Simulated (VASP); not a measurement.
# RbLuS2 (R-3m) in VASP: single point with PBEsol

Aim: the single point of RbLuS2 with PBEsol.

Everything below comes from runs of VASP 6.6.1. Logs are shortened: lines on timing, memory, paths and dates and some standing lists are left out, and cuts for length are marked.

## 1. The cell of the first run

It takes space group R-3m (No. 166, trigonal). Conventional cell: a = 3.991 Å, b = 3.991 Å, c = 22.838 Å, α = 90.00°, β = 90.00°, γ = 120.00°. Rb (site symmetry -3m) has 6 S at 3.29 Å and 6 Rb at 3.99 Å and 6 Lu at 4.45 Å within 4.5 Å. Lu (site symmetry -3m) has 6 S at 2.72 Å within 3.6 Å. S (site symmetry 3m) has 3 Lu at 2.72 Å and 3 Rb at 3.29 Å and 3 S at 3.71 Å within 3.8 Å.

## 2. Single point, PBEsol

INCAR reads:

```
SYSTEM = RbLuS2
PREC = Accurate ; ENCUT = 520
EDIFF = 1E-6 ; ISMEAR = 0
SIGMA = 0.01 ; LREAL = .FALSE.
LASPH = .TRUE. ; NELM = 80
ALGO = Normal ; ISIF = 2
LWAVE = .FALSE. ; LCHARG = .FALSE.
GGA = PS ; NBANDS = 31
```

KPOINTS reads:

```
Automatic mesh
0
G
  6 6 6
  0 0 0
```

POSCAR reads:

```
RbLuS2
1.0
    1.9955000000      1.1521020000      7.6126670000
   -1.9955000000      1.1521020000      7.6126670000
    0.0000000000     -2.3042050000      7.6126670000
Rb Lu S
1 1 2
Direct
    0.0000000000      0.0000000000      0.0000000000
    0.5000000000      0.5000000000      0.5000000000
    0.2303000000      0.2303000000      0.2303000000
    0.7697000000      0.7697000000      0.7697000000
```

Potentials or basis: VASP PAW PBE potentials, release 64 (Rb_sv, Lu, S).

On the command line:

```console
$ cat potpaw_PBE.64/Rb_sv/POTCAR potpaw_PBE.64/Lu/POTCAR potpaw_PBE.64/S/POTCAR > POTCAR
$ mpirun -np 1 vasp_std > vasp.out
```

OUTCAR:

```text
SYSTEM = RbLuS2
   PREC = Accurate
   ENCUT = 520
   EDIFF = 1E-6
   ISMEAR = 0
   LREAL = .FALSE.
   LASPH = .TRUE.
   NELM = 80
   ISIF = 2
   GGA = PS

 ion  position               nearest neighbor table
   1  0.000  0.000  0.000-   4 3.29   3 3.29   4 3.29   4 3.29   3 3.29   3 3.29   2 4.45   2 4.45
                             2 4.45   2 4.45   2 4.45   2 4.45
   2  0.500  0.500  0.500-   3 2.72   4 2.72   3 2.72   3 2.72   4 2.72   4 2.72   1 4.45   1 4.45
                             1 4.45   1 4.45   1 4.45   1 4.45
   3  0.230  0.230  0.230-   2 2.72   2 2.72   2 2.72   1 3.29   1 3.29   1 3.29
   4  0.770  0.770  0.770-   2 2.72   2 2.72   2 2.72   1 3.29   1 3.29   1 3.29

  LATTYP: Found a trigonal (rhomboedric) cell.
 ALAT       =     7.9537449118
 COS(alpha) =     0.8741103161

  Lattice vectors:

 A1 = (   1.9955000000,   1.1521020000,   7.6126670000)
 A2 = (  -1.9955000000,   1.1521020000,   7.6126670000)
 A3 = (   0.0000000000,  -2.3042050000,   7.6126670000)

Analysis of symmetry for initial positions (statically):
=====================================================================
 Subroutine PRICEL returns:
 Original cell was already a primitive cell.

 Routine SETGRP: Setting up the symmetry group for a
 trigonal (rhombohedral) supercell.

 Subroutine GETGRP returns: Found 12 space group operations
 (whereof 12 operations were pure point group operations)
 out of a pool of 12 trial point group operations.

The static configuration has the point symmetry D_3d.

Analysis of symmetry for dynamics (positions and initial velocities):
=====================================================================
 Subroutine PRICEL returns:
 Original cell was already a primitive cell.

 Routine SETGRP: Setting up the symmetry group for a
 trigonal (rhombohedral) supercell.

 Subroutine GETGRP returns: Found 12 space group operations
 (whereof 12 operations were pure point group operations)
 out of a pool of 12 trial point group operations.

The dynamic configuration has the point symmetry D_3d.

 Subroutine INISYM returns: Found 12 space group operations
 (whereof 12 operations are pure point group operations),
 and found     1 'primitive' translations

----------------------------------------------------------------------------------------

                                     Primitive cell

  volume of cell :     105.0101

  direct lattice vectors                    reciprocal lattice vectors
     1.995500000  1.152102000  7.612667000     0.250563768  0.144663075  0.043786676
    -1.995500000  1.152102000  7.612667000    -0.250563768  0.144663075  0.043786676
     0.000000000 -2.304205000  7.612667000     0.000000000 -0.289326151  0.043786657

  length of vectors
     7.953744912  7.953744912  7.953745001     0.292620711  0.292620711  0.292620732

  position of ions in fractional coordinates (direct lattice)
     0.000000000  0.000000000  0.000000000
     0.500000000  0.500000000  0.500000000
     0.230300000  0.230300000  0.230300000
     0.769700000  0.769700000  0.769700000

  ion indices of the primitive-cell ions
   primitive index   ion index
                 1           1
                 2           2
                 3           3
                 4           4

----------------------------------------------------------------------------------------

 KPOINTS: Automatic mesh

Automatic generation of k-mesh.
 Grid dimensions read from file:
 generate k-points for:    6    6    6

 Generating k-lattice:

  Cartesian coordinates                     Fractional coordinates (reciprocal lattice)
     0.041760628  0.024110513  0.007297779     0.166666667  0.000000000  0.000000000
    -0.041760628  0.024110513  0.007297779     0.000000000  0.166666667  0.000000000
     0.000000000 -0.048221025  0.007297776     0.000000000  0.000000000  0.166666667

  Length of vectors
     0.048770118  0.048770118  0.048770122

  Shift w.r.t. Gamma in fractional coordinates (k-lattice)
     0.000000000  0.000000000  0.000000000

 Subroutine IBZKPT returns following result:
 ===========================================

 Found     32 irreducible k-points:

 Following reciprocal coordinates:
            Coordinates               Weight
  0.000000  0.000000  0.000000      1.000000
  0.166667 -0.000000  0.000000      6.000000
  0.333333 -0.000000  0.000000      6.000000
  0.500000 -0.000000 -0.000000      3.000000
  0.166667  0.166667  0.000000      6.000000
  0.333333  0.166667 -0.000000     12.000000
[... 16 lines left out ...]
  0.500000  0.500000  0.166667      6.000000
 -0.333333  0.500000  0.166667     12.000000
 [... further k-points ...]
   k-points           NKPTS =     32   k-points in BZ     NKDIM =     32   number of bands    NBANDS=     31
   number of dos      NEDOS =    301   number of ions     NIONS =      4
   total plane-waves  NPLWV = 216000
   dimension x,y,z NGX =    60 NGY =   60 NGZ =   60
   dimension x,y,z NGXF=   120 NGYF=  120 NGZF=  120
   ions per type =               1   1   2
   NGX,Y,Z   is equivalent  to a cutoff of  12.54, 12.54, 12.54 a.u.
   NGXF,Y,Z  is equivalent  to a cutoff of  25.08, 25.08, 25.08 a.u.
 SYSTEM =  RbLuS2
   PREC   = accura    normal or accurate (medium, high low for compatibility)
   ISTART =      0    job   : 0-new  1-cont  2-samecut
   ICHARG =      2    charge: 1-file 2-atom 10-const
   ISPIN  =      1    spin polarized calculation?
   LNONCOLLINEAR =      F non collinear calculations
   LSORBIT =      F    spin-orbit coupling
   LASPH  =      T    aspherical Exc in radial PAW
   ENCUT  =  520.0 eV  38.22 Ry    6.18 a.u.  14.79 14.79 14.79*2*pi/ulx,y,z
   NELM   =     80;   NELMIN=  2; NELMDL= -5     # of ELM steps
   EDIFF  = 0.1E-05   stopping-criterion for ELM
   LREAL  =      F    real-space projection
   EDIFFG = 0.1E-04   stopping-criterion for IOM
   NSW    =      0    number of steps for IOM
   IBRION =     -1    ionic relax: 0-MD 1-quasi-New 2-CG
   NFREE  =      0    steps in history (QN), initial steepest desc. (CG)
   ISIF   =      2    stress and relaxation
   ISYM   =      2    0-nonsym 1-usesym 2-fastsym
   POTIM  = 0.5000    time-step for ionic-motion
   TEBEG  =    0.0;   TEEND  =   0.0 temperature during run
   PSTRESS=    0.0 pullay stress
   NELECT =      46.0000    total number of electrons
   NUPDOWN=      -1.0000    fix difference up-down
   EMIN   =  10.00;   EMAX   =-10.00  energy-range for DOS
   EFERMI =   0.00;   METHOD = LEGACY
   ISMEAR =     0;   SIGMA  =   0.01  broadening in eV -4-tet -1-fermi 0-gaus
   EFERMI_NEDOS =   21; number of points for ismear=-14 and -15
   IALGO  =     38    algorithm
   IMIX   =      4    mixing-type and parameters
     AMIX     =   0.40;   BMIX     =  1.00
     AMIX_MAG =   1.60;   BMIX_MAG =  1.00
  volume/ion in A,a.u.               =      26.25       177.16
  Fermi-wavevector in a.u.,A,eV,Ry     =   1.243323  2.349539 21.032580  1.545851
  Thomas-Fermi vector in A             =   2.377638
   LORBIT       =      0    0 simple, 1 ext, 2 COOP (PROOUT), +10 PAW based schemes
   GGA     = PS    functional components
   LHFCALC =     F    Hartree Fock is set to
   AEXX    =    0.0000 exact exchange contribution
   IVDW    =     0    specifies the selected vdW correction
   LEPSILON=     F    determine dielectric tensor
   LRPA    =     F    only Hartree local field effects (RPA)
 non-spin polarized calculation
 Gauss-broadening in eV      SIGMA  =   0.01
  energy-cutoff  :      520.00
  volume of cell :      105.01
 maximum number of plane-waves:      2851
   NGX = 29   NGY = 29   NGZ = 29

 number of electron      46.0000005 magnetization

 Free energy of the ion-electron system (eV)
  ---------------------------------------------------
  ext. energy  EPLUGINS =         0.00000000
  ---------------------------------------------------
  free energy    TOTEN  =       -22.09910558 eV

  energy without entropy =      -22.09910558  energy(sigma->0) =      -22.09910558

 E-fermi :   1.8500     XC(G=0):  -9.4118

 val. band max:        1.6800224866   @ k =   0.0000   0.0000   0.0000
 cond. band min:       3.8521194699   @ k =   0.5000   0.5000  -0.0000
 fundamental gap:      2.1720969833
 Fermi energy:         1.8500047840

 k-point     1 :       0.0000    0.0000    0.0000
  band No.  band energies     occupation
      1     -53.3573      2.00000
      2     -24.2695      2.00000
      3     -24.0818      2.00000
      4     -23.9718      2.00000
      5     -23.9718      2.00000
      6      -9.9950      2.00000
[... 23 lines left out ...]
     30       7.3224      0.00000
     31       8.0332      0.00000

 k-point     2 :       0.1667   -0.0000    0.0000
  band No.  band energies     occupation
      1     -53.3567      2.00000
      2     -24.2546      2.00000
      3     -24.0758      2.00000
      4     -24.0012      2.00000
      5     -23.9782      2.00000
      6      -9.8484      2.00000
[... 23 lines left out ...]
     30       7.7151      0.00000
     31       8.7653      0.00000

 k-point     3 :       0.3333   -0.0000    0.0000
  band No.  band energies     occupation
      1     -53.3554      2.00000
      2     -24.2245      2.00000
      3     -24.0660      2.00000
      4     -24.0568      2.00000
      5     -23.9911      2.00000
      6      -9.6037      2.00000
[... 23 lines left out ...]
     30       8.1395      0.00000
     31       8.6384      0.00000

 k-point     4 :       0.5000   -0.0000   -0.0000
  band No.  band energies     occupation
      1     -53.3547      2.00000
      2     -24.2095      2.00000
      3     -24.0886      2.00000
      4     -24.0567      2.00000
      5     -23.9975      2.00000
      6      -9.6137      2.00000
[... 23 lines left out ...]
     30       8.6144      0.00000
     31       8.9593      0.00000

 k-point     5 :       0.1667    0.1667    0.0000
  band No.  band energies     occupation
      1     -53.3567      2.00000
      2     -24.2547      2.00000
      3     -24.0757      2.00000
      4     -24.0012      2.00000
      5     -23.9782      2.00000
      6      -9.8909      2.00000
[... 23 lines left out ...]
     30       7.7416      0.00000
     31       8.7158      0.00000
[... 542 lines left out ...]
     30       8.5501      0.00000
     31       8.8985      0.00000

 k-point    22 :      -0.1667    0.3333    0.1667
  band No.  band energies     occupation
      1     -53.3547      2.00000
      2     -24.2091      2.00000
      3     -24.0733      2.00000
      4     -24.0573      2.00000
      5     -24.0129      2.00000
      6      -9.4973      2.00000
[... 23 lines left out ...]
     30       8.4455      0.00000
     31       8.6251      0.00000

 k-point    23 :       0.5000    0.5000    0.1667
  band No.  band energies     occupation
      1     -53.3554      2.00000
      2     -24.2246      2.00000
      3     -24.0655      2.00000
      4     -24.0572      2.00000
      5     -23.9911      2.00000
      6      -9.6117      2.00000
[... 23 lines left out ...]
     30       8.1735      0.00000
     31       8.4007      0.00000

 k-point    24 :      -0.3333    0.5000    0.1667
  band No.  band energies     occupation
      1     -53.3547      2.00000
      2     -24.2090      2.00000
      3     -24.0735      2.00000
      4     -24.0572      2.00000
      5     -24.0129      2.00000
      6      -9.4364      2.00000
[... 23 lines left out ...]
     30       8.4751      0.00000
     31       8.6306      0.00000

 [... further k-points ...]

------------------------ aborting loop because EDIFF is reached ----------------------------------------

  FORCE on cell =-STRESS in cart. coord.  units (eV):
  Direction    XX          YY          ZZ          XY          YZ          ZX
  --------------------------------------------------------------------------------------
  -------------------------------------------------------------------------------------
  Total       -1.2981402     -1.2981399     -1.1222264      0.0000000      0.0000000      0.0000000
  in kB      -19.8062061    -19.8062017    -17.1222240      0.0000000      0.0000007      0.0000000
  external PRESSURE =     -18.9115440 kB  Pullay stress =       0.0000000 kB

 VOLUME and BASIS-vectors are now :
 -----------------------------------------------------------------------------
  energy-cutoff  :      520.00
  volume of cell :      105.01
      direct lattice vectors                 reciprocal lattice vectors
     1.995500000  1.152102000  7.612667000     0.250563768  0.144663075  0.043786676
    -1.995500000  1.152102000  7.612667000    -0.250563768  0.144663075  0.043786676
     0.000000000 -2.304205000  7.612667000     0.000000000 -0.289326151  0.043786657

 POSITION                                       TOTAL-FORCE (eV/Angst)
 -----------------------------------------------------------------------------------
      0.00000      0.00000      0.00000         0.000000      0.000000     -0.000000
      0.00000     -0.00000     11.41900         0.000000      0.000000     -0.000000
      0.00000     -0.00000      5.25959         0.000000      0.000000     -0.178147
      0.00000     -0.00000     17.57841         0.000000     -0.000000      0.178147
 -----------------------------------------------------------------------------------
    total drift:                               -0.000000      0.000000      0.000000

  FREE ENERGIE OF THE ION-ELECTRON SYSTEM (eV)
  ---------------------------------------------------
  free  energy   TOTEN  =       -22.0991055809 eV

  energy  without entropy=      -22.0991055809  energy(sigma->0) =      -22.09910558
```

It took 16 min on 1 thread of AMD EPYC 7R13, shared host; peak memory 0.48 GiB.

What came out:

* Free energy: -22.0991 eV
* Pressure: -1.9 GPa
* Largest force: 0.178 eV/Å
* Band gap on the k mesh: 2.17 eV (least direct gap 2.97 eV)

Forces in eV/Å, atoms in the order of the input:
```
Rb   0.000  0.000  0.000
Lu   0.000  0.000  0.000
S    0.000  0.000 -0.178
S    0.000  0.000  0.178
```

Stress tensor (GPa, compression positive):
```
-1.98  0.00  0.00
 0.00 -1.98  0.00
 0.00  0.00 -1.71
```

Levels at points of the mesh, in eV from the valence-band top:
```
           k point  band 21  band 22  band 23  band 24  band 25  band 26
(0.00, 0.00, 0.00)    -0.26     0.00     0.00     3.07     3.56     3.65
(0.50, 0.00, 0.00)    -1.36    -1.25    -0.94     2.65     4.18     5.14
(0.50, 0.50, 0.00)    -1.54    -0.82    -0.81     2.17     4.56     5.53
(0.50, 0.50, 0.50)    -1.10    -0.10    -0.10     3.62     3.72     3.72
```

Caveat: the PAW data sets were made with another functional, which shifts forces and pressure a little; spin-orbit coupling is left out, which moves the levels of the heavy elements. A k mesh can miss the band edges.
